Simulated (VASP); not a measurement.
## YBRh3: electronic free energy of the static lattice less the lowest against volume, fitted and tested on a withheld row

System: YBRh3, 1 Y, 1 B and 3 Rh in the cell, space group Pm-3m. From the study “YBRh3: structure and properties in VASP”.

Method: rev-vdW-DF2; plane waves and PAW (Y_sv, B, Rh_pv) (VASP 6.6.1). Settings shared by all rows: PAW datasets (Y_sv, B, Rh_pv), PAW release PBE 64, 5×5×5 k-mesh, ENCUT 420 eV, ISMEAR 1, SIGMA 0.2 eV. Spin-orbit coupling is left out; it would split some degenerate bands. The k-sampling is coarse for a metal, so the Fermi level, pressures and the shape of the cell carry errors. With an odd electron count and no spin the cell is a metal by construction. No search among competing phases was made, and a listed structure need not be the one stable at ambient conditions. All values are for a static lattice at zero temperature.

Each row is one run; the cell is scaled evenly and the fractional positions agree within 0.0002.

The table, with one value held back:

```tsv
volume (Å³/atom)	electronic free energy of the static lattice less the lowest (meV/atom)
13.667	?
13.957	16.85
14.248	4.51
14.539	0.00
14.83	2.53
15.121	11.45
15.411	25.89
```

Q: What electronic free energy of the static lattice less the lowest should the row at volume = 13.667 Å³/atom hold? Fit a suitable law to the other rows.

**Law.** Energy against volume follows the Birch–Murnaghan form, which is a polynomial in the Eulerian strain: third order, a cubic in t = (V/14.539)^(−2/3) − 1. In symbols, E = c0 + c1 t + c2 t² + c3 t³, with electronic free energy of the static lattice less the lowest in meV/atom.

**Fit.** Least squares on 6 rows gives c0 = 0.0022303, c1 = 63.1761, c2 = 19689.4 and c3 = 4693.62.

```tsv
volume (Å³/atom)	t	computed	fit	computed − fit
13.957	0.02761	16.85	16.855	-0.005
14.248	0.01357	4.51	4.497	0.013
14.539	0	0.00	0.002	-0.002
14.83	-0.013125	2.53	2.554	-0.024
15.121	-0.025827	11.45	11.423	0.027
15.411	-0.038087	25.89	25.898	-0.008
```

The slope vanishes at t = -0.001605, so the minimum lies at V = 14.539 × (1 + t)^(−3/2) = 14.57 Å³/atom. There B = V d²E/dV² = (4/9)(1 + t)² (d²E/dt²) / V = 192 GPa.

**Prediction.** At volume = 13.667 Å³/atom, t = 0.042096, so the law predicts 37.902 meV/atom. The computed value is 38.04 meV/atom, 0.138 above the prediction. The row lies beyond the fitted rows, so this is an extrapolation. The miss is 8.5 times the rms residual of the fit, 0.016.

Measured cost of this study's runs, whether or not they are used above (VASP, SCF, rev-vdW-DF2, YBRh3, 5 atoms, k-mesh 5×5×5, cutoff 420 eV): 7 runs, 19 to 21 s each, on 4 MPI ranks of Intel Xeon 6975P-C (Granite Rapids), shared host.

[Lines on the potential files, build, host, timing and source positions are cut from VASP's logs without a mark.]

[Logs are printed without paths, hosts, clocks, repeated set-up lines and the standing remarks that a program may print on its own settings, such as how far it seeks lower states.]

[Hosts, paths, dates, database ids (printed as entryN), source tags and the programs' standing remarks are cut or masked in the printed files.]

[A measured line is paired with the nearest computed mode of its activity, which favours agreement.]

[In band tables of VASP the shares of atoms and orbitals are scaled to a sum of 1 inside the atoms' spheres.]
